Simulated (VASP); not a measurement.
# NbMoW (Fmm2) in VASP: notebook

NbMoW is run at these levels: LDA; tasks: single point.

Program: VASP 6.6.1. These are calculated values, not measurements. Logs are shortened: lines on timing, memory, paths and dates and some standing lists are left out, and cuts for length are marked.

## Step 1: The cell of the first run

It takes space group Fmm2 (No. 42, orthorhombic). The conventional cell has a = 3.187 Å, b = 4.516 Å, c = 13.525 Å, α = 90.00°, β = 90.00°, γ = 90.00°. W (site symmetry mm2) has 4 Mo at 2.69 to 3.13 Å and 6 W at 2.76 to 3.19 Å and 4 Nb at 2.80 to 3.23 Å within 3.5 Å. Within 3.5 Å of Mo (site symmetry mm2) lie 4 W at 2.69 to 3.13 Å and 6 Mo at 2.76 to 3.19 Å and 4 Nb at 2.79 to 3.22 Å. Within 3.6 Å of Nb (site symmetry mm2) lie 6 Nb at 2.76 to 3.19 Å and 4 Mo at 2.79 to 3.22 Å and 4 W at 2.80 to 3.23 Å.

## Step 2: Single point, LDA

The input, INCAR:

```
SYSTEM = NbMoW
  PREC = Accurate
  ENCUT = 500
  EDIFF = 1E-6
  ISMEAR = -1
  SIGMA = 0.05
  LREAL = .FALSE.
  LASPH = .TRUE.
  NELM = 120
  ALGO = Normal
  ISIF = 2
  LWAVE = .FALSE.
  LCHARG = .FALSE.
  GGA = CA
  NBANDS = 28
  GGA_COMPAT = .FALSE.
```

The input, KPOINTS:

```
regular mesh
0
G
  10 10 10
  0 0 0
```

The input, POSCAR:

```
NbMoW
1.0
    0.0000000000      2.2579054592      6.7624771805
    1.5935158842      0.0000000000      6.7624771805
    1.5935158842      2.2579054592      0.0000000000
W Mo Nb
1 1 1
Direct
    0.6630704200      0.6630704200      0.3369295800
    0.0032510500      0.0032510500      0.9967489500
    0.3336775400      0.3336775400      0.6663224600
```

Potentials or basis: VASP PAW LDA potentials, release 64 (W_sv, Mo_sv, Nb_sv).

Command:

```sh
> cat potpaw_LDA.64/W_sv/POTCAR potpaw_LDA.64/Mo_sv/POTCAR potpaw_LDA.64/Nb_sv/POTCAR > POTCAR
> mpirun -np 1 vasp_std > vasp.out
```

OUTCAR:

```text
SYSTEM = NbMoW
   PREC = Accurate
   ENCUT = 500
   EDIFF = 1E-6
   ISMEAR = -1
   LREAL = .FALSE.
   LASPH = .TRUE.
   NELM = 120
   ISIF = 2
   GGA = CA

 ion  position               nearest neighbor table
   1  0.663  0.663  0.337-   2 2.69   2 2.69   3 2.80   3 2.80   2 3.13   2 3.13   3 3.23   3 3.23

   2  0.003  0.003  0.997-   1 2.69   1 2.69   3 2.79   3 2.79   1 3.13   1 3.13   3 3.22   3 3.22

   3  0.334  0.334  0.666-   2 2.79   2 2.79   1 2.80   1 2.80   2 3.22   2 3.22   1 3.23   1 3.23

  LATTYP: Found a face centered orthorhombic cell.
 ALAT       =     3.1870317684
 B/A-ratio  =     1.4169331361
 C/A-ratio  =     4.2437463269

  Lattice vectors:

 A1 = (   0.0000000000,   2.2579054592,   6.7624771805)
 A2 = (   1.5935158842,   0.0000000000,   6.7624771805)
 A3 = (   1.5935158842,   2.2579054592,   0.0000000000)

Analysis of symmetry for initial positions (statically):
=====================================================================
 Subroutine PRICEL returns:
 Original cell was already a primitive cell.

 Routine SETGRP: Setting up the symmetry group for a
 face centered orthorhombic supercell.

 Subroutine GETGRP returns: Found  4 space group operations
 (whereof  4 operations were pure point group operations)
 out of a pool of  8 trial point group operations.

The static configuration has the point symmetry C_2v.

Analysis of symmetry for dynamics (positions and initial velocities):
=====================================================================
 Subroutine PRICEL returns:
 Original cell was already a primitive cell.

 Routine SETGRP: Setting up the symmetry group for a
 face centered orthorhombic supercell.

 Subroutine GETGRP returns: Found  4 space group operations
 (whereof  4 operations were pure point group operations)
 out of a pool of  8 trial point group operations.

The dynamic configuration has the point symmetry C_2v.

 Subroutine INISYM returns: Found  4 space group operations
 (whereof  4 operations are pure point group operations),
 and found     1 'primitive' translations

----------------------------------------------------------------------------------------

                                     Primitive cell

  volume of cell :      48.6629

  direct lattice vectors                    reciprocal lattice vectors
     0.000000000  2.257905459  6.762477181    -0.313771582  0.221444170  0.073937403
     1.593515884  0.000000000  6.762477181     0.313771582 -0.221444170  0.073937403
     1.593515884  2.257905459  0.000000000     0.313771582  0.221444170 -0.073937403

  length of vectors
     7.129462440  6.947689579  2.763590045     0.391097003  0.391097003  0.391097003

  position of ions in fractional coordinates (direct lattice)
     0.663070420  0.663070420  0.336929580
     0.003251050  0.003251050  0.996748950
     0.333677540  0.333677540  0.666322460

  ion indices of the primitive-cell ions
   primitive index   ion index
                 1           1
                 2           2
                 3           3

----------------------------------------------------------------------------------------

 KPOINTS: regular mesh

Automatic generation of k-mesh.
 Grid dimensions read from file:
 generate k-points for:   10   10   10

 Generating k-lattice:

  Cartesian coordinates                     Fractional coordinates (reciprocal lattice)
    -0.031377158  0.022144417  0.007393740     0.100000000 -0.000000000  0.000000000
     0.031377158 -0.022144417  0.007393740    -0.000000000  0.100000000  0.000000000
     0.031377158  0.022144417 -0.007393740     0.000000000  0.000000000  0.100000000

  Length of vectors
     0.039109700  0.039109700  0.039109700

  Shift w.r.t. Gamma in fractional coordinates (k-lattice)
     0.000000000  0.000000000  0.000000000

 Subroutine IBZKPT returns following result:
 ===========================================

 Found    171 irreducible k-points:

 Following reciprocal coordinates:
            Coordinates               Weight
  0.000000  0.000000  0.000000      1.000000
  0.100000  0.000000  0.000000      8.000000
  0.200000  0.000000  0.000000      8.000000
  0.300000  0.000000 -0.000000      8.000000
  0.400000  0.000000  0.000000      8.000000
  0.500000 -0.000000 -0.000000      4.000000
[... 16 lines left out ...]
  0.300000  0.300000  0.000000      2.000000
  0.400000  0.300000  0.000000      8.000000
 [... further k-points ...]
   k-points           NKPTS =    171   k-points in BZ     NKDIM =    171   number of bands    NBANDS=     28
   number of dos      NEDOS =    301   number of ions     NIONS =      3
   total plane-waves  NPLWV =  58320
   dimension x,y,z NGX =    54 NGY =   54 NGZ =   20
   dimension x,y,z NGXF=   108 NGYF=  108 NGZF=   40
   ions per type =               1   1   1
   NGX,Y,Z   is equivalent  to a cutoff of  12.59, 12.92, 12.03 a.u.
   NGXF,Y,Z  is equivalent  to a cutoff of  25.18, 25.84, 24.06 a.u.
 SYSTEM =  NbMoW
   PREC   = accura    normal or accurate (medium, high low for compatibility)
   ISTART =      0    job   : 0-new  1-cont  2-samecut
   ICHARG =      2    charge: 1-file 2-atom 10-const
   ISPIN  =      1    spin polarized calculation?
   LNONCOLLINEAR =      F non collinear calculations
   LSORBIT =      F    spin-orbit coupling
   LASPH  =      T    aspherical Exc in radial PAW
   ENCUT  =  500.0 eV  36.75 Ry    6.06 a.u.  13.00 12.67  5.04*2*pi/ulx,y,z
   NELM   =    120;   NELMIN=  2; NELMDL= -5     # of ELM steps
   EDIFF  = 0.1E-05   stopping-criterion for ELM
   LREAL  =      F    real-space projection
   EDIFFG = 0.1E-04   stopping-criterion for IOM
   NSW    =      0    number of steps for IOM
   IBRION =     -1    ionic relax: 0-MD 1-quasi-New 2-CG
   NFREE  =      0    steps in history (QN), initial steepest desc. (CG)
   ISIF   =      2    stress and relaxation
   ISYM   =      2    0-nonsym 1-usesym 2-fastsym
   POTIM  = 0.5000    time-step for ionic-motion
   TEBEG  =    0.0;   TEEND  =   0.0 temperature during run
   PSTRESS=    0.0 pullay stress
   NELECT =      41.0000    total number of electrons
   NUPDOWN=      -1.0000    fix difference up-down
   EMIN   =  10.00;   EMAX   =-10.00  energy-range for DOS
   EFERMI =   0.00;   METHOD = LEGACY
   ISMEAR =    -1;   SIGMA  =   0.05  broadening in eV -4-tet -1-fermi 0-gaus
   EFERMI_NEDOS =   21; number of points for ismear=-14 and -15
   IALGO  =     38    algorithm
   IMIX   =      4    mixing-type and parameters
     AMIX     =   0.40;   BMIX     =  1.00
     AMIX_MAG =   1.60;   BMIX_MAG =  1.00
  volume/ion in A,a.u.               =      16.22       109.46
  Fermi-wavevector in a.u.,A,eV,Ry     =   1.546216  2.921924 32.528585  2.390784
  Thomas-Fermi vector in A             =   2.651484
   LORBIT       =      0    0 simple, 1 ext, 2 COOP (PROOUT), +10 PAW based schemes
   GGA     = CA    functional components
   LHFCALC =     F    Hartree Fock is set to
   AEXX    =    0.0000 exact exchange contribution
   IVDW    =     0    specifies the selected vdW correction
   LEPSILON=     F    determine dielectric tensor
   LRPA    =     F    only Hartree local field effects (RPA)
 non-spin polarized calculation
  energy-cutoff  :      500.00
  volume of cell :       48.66
 maximum number of plane-waves:      1258
 NGX is ok and might be reduce to    54
   NGX = 25   NGY = 25   NGZ = 11

 number of electron      41.0000001 magnetization

 Free energy of the ion-electron system (eV)
  ---------------------------------------------------
  ext. energy  EPLUGINS =         0.00000000
  ---------------------------------------------------
  free energy    TOTEN  =       -37.69935170 eV

  energy without entropy =      -37.68767112  energy(sigma->0) =      -37.69351141

 E-fermi :  11.6031     XC(G=0): -13.4518

 val. band max:       11.5971325435   @ k =  -0.3000   0.1000   0.4000
 cond. band min:      11.6033733759   @ k =   0.4000   0.1000   0.2000
 fundamental gap:      0.0062408324
 Fermi energy:        11.6031197584

 k-point     1 :       0.0000    0.0000    0.0000
  band No.  band energies     occupation
      1     -61.6652      2.00000
      2     -48.8087      2.00000
      3     -42.4424      2.00000
      4     -26.2377      2.00000
      5     -25.8026      2.00000
      6     -25.5837      2.00000
[... 20 lines left out ...]
     27      14.7897      0.00000
     28      15.0959      0.00000

 k-point     2 :       0.1000    0.0000    0.0000
  band No.  band energies     occupation
      1     -61.6592      2.00000
      2     -48.7975      2.00000
      3     -42.4249      2.00000
      4     -26.2261      2.00000
      5     -25.8562      2.00000
      6     -25.6257      2.00000
[... 20 lines left out ...]
     27      14.8732      0.00000
     28      15.4183      0.00000

 k-point     3 :       0.2000    0.0000    0.0000
  band No.  band energies     occupation
      1     -61.6435      2.00000
      2     -48.7680      2.00000
      3     -42.3786      2.00000
      4     -26.1958      2.00000
      5     -26.0474      2.00000
      6     -25.6779      2.00000
[... 20 lines left out ...]
     27      15.0410      0.00000
     28      15.4529      0.00000

 k-point     4 :       0.3000    0.0000   -0.0000
  band No.  band energies     occupation
      1     -61.6241      2.00000
      2     -48.7313      2.00000
      3     -42.3206      2.00000
      4     -26.3118      2.00000
      5     -26.1570      2.00000
      6     -25.7047      2.00000
[... 20 lines left out ...]
     27      15.2955      0.00000
     28      15.4742      0.00000

 k-point     5 :       0.4000    0.0000    0.0000
  band No.  band energies     occupation
      1     -61.6083      2.00000
      2     -48.7014      2.00000
      3     -42.2732      2.00000
      4     -26.5240      2.00000
      5     -26.1269      2.00000
      6     -25.7188      2.00000
[... 20 lines left out ...]
     27      15.7728      0.00000
     28      16.3116      0.00000

 k-point     6 :       0.5000   -0.0000   -0.0000
  band No.  band energies     occupation
      1     -61.6023      2.00000
      2     -48.6900      2.00000
      3     -42.2549      2.00000
      4     -26.6041      2.00000
      5     -26.1153      2.00000
      6     -25.7235      2.00000
[... 463 lines left out ...]
      5     -26.1153      2.00000
      6     -25.7235      2.00000
[... 20 lines left out ...]
     27      15.9787      0.00000
     28      17.4041      0.00000

 k-point    22 :      -0.2000    0.2000    0.0000
  band No.  band energies     occupation
      1     -61.6083      2.00000
      2     -48.7014      2.00000
      3     -42.2732      2.00000
      4     -26.5242      2.00000
      5     -26.1274      2.00000
      6     -25.7189      2.00000
[... 20 lines left out ...]
     27      15.8752      0.00000
     28      16.3769      0.00000

 k-point    23 :       0.3000    0.3000    0.0000
  band No.  band energies     occupation
      1     -61.6652      2.00000
      2     -48.8088      2.00000
      3     -42.4424      2.00000
      4     -26.2412      2.00000
      5     -25.8027      2.00000
      6     -25.5837      2.00000
[... 20 lines left out ...]
     27      14.4115      0.00000
     28      14.7349      0.00000

 k-point    24 :       0.4000    0.3000    0.0000
  band No.  band energies     occupation
      1     -61.6592      2.00000
      2     -48.7975      2.00000
      3     -42.4248      2.00000
      4     -26.2293      2.00000
      5     -25.8558      2.00000
      6     -25.6257      2.00000
[... 20 lines left out ...]
     27      14.5102      0.00000
     28      14.7525      0.00000

 [... further k-points ...]

------------------------ aborting loop because EDIFF is reached ----------------------------------------

  FORCE on cell =-STRESS in cart. coord.  units (eV):
  Direction    XX          YY          ZZ          XY          YZ          ZX
  --------------------------------------------------------------------------------------
  -------------------------------------------------------------------------------------
  Total       -1.9294148     -1.9017625     -1.8867701      0.0000000      0.0000000      0.0000000
  in kB      -63.5240570    -62.6136329    -62.1200237      0.0000000      0.0000000      0.0000000
  external PRESSURE =     -62.7525712 kB  Pullay stress =       0.0000000 kB

 VOLUME and BASIS-vectors are now :
 -----------------------------------------------------------------------------
  energy-cutoff  :      500.00
  volume of cell :       48.66
      direct lattice vectors                 reciprocal lattice vectors
     0.000000000  2.257905459  6.762477181    -0.313771582  0.221444170  0.073937403
     1.593515884  0.000000000  6.762477181     0.313771582 -0.221444170  0.073937403
     1.593515884  2.257905459  0.000000000     0.313771582  0.221444170 -0.073937403

 POSITION                                       TOTAL-FORCE (eV/Angst)
 -----------------------------------------------------------------------------------
      1.59352      2.25791      8.96800         0.000000      0.000000      0.237336
      1.59352      2.25791      0.04397         0.000000      0.000000     -0.229256
      1.59352      2.25791      4.51297         0.000000      0.000000     -0.008080
 -----------------------------------------------------------------------------------
    total drift:                               -0.000013     -0.000009      0.000583

  FREE ENERGIE OF THE ION-ELECTRON SYSTEM (eV)
  ---------------------------------------------------
  free  energy   TOTEN  =       -37.6993516999 eV

  energy  without entropy=      -37.6876711186  energy(sigma->0) =      -37.69351141
```

It took 8.1 min on 1 thread of Intel Xeon 8259CL, shared host; peak memory 0.37 GiB.

Results:

| Quantity | Value |
| --- | --- |
| Free energy | -37.6994 eV |
| Pressure | -6.3 GPa |
| Largest force | 0.237 eV/Å |
| Band gap on the k mesh | zero (an odd number of electrons rules out a gap without spin polarisation) |

Forces in eV/Å, atoms in the order of the input:
```
W    0.000  0.000  0.237
Mo   0.000  0.000 -0.229
Nb   0.000  0.000 -0.008
```

Caveat: the cell stands under tension; spin-orbit coupling is left out, which moves the levels of the heavy elements.

(Part 1 of 2 ends here.)
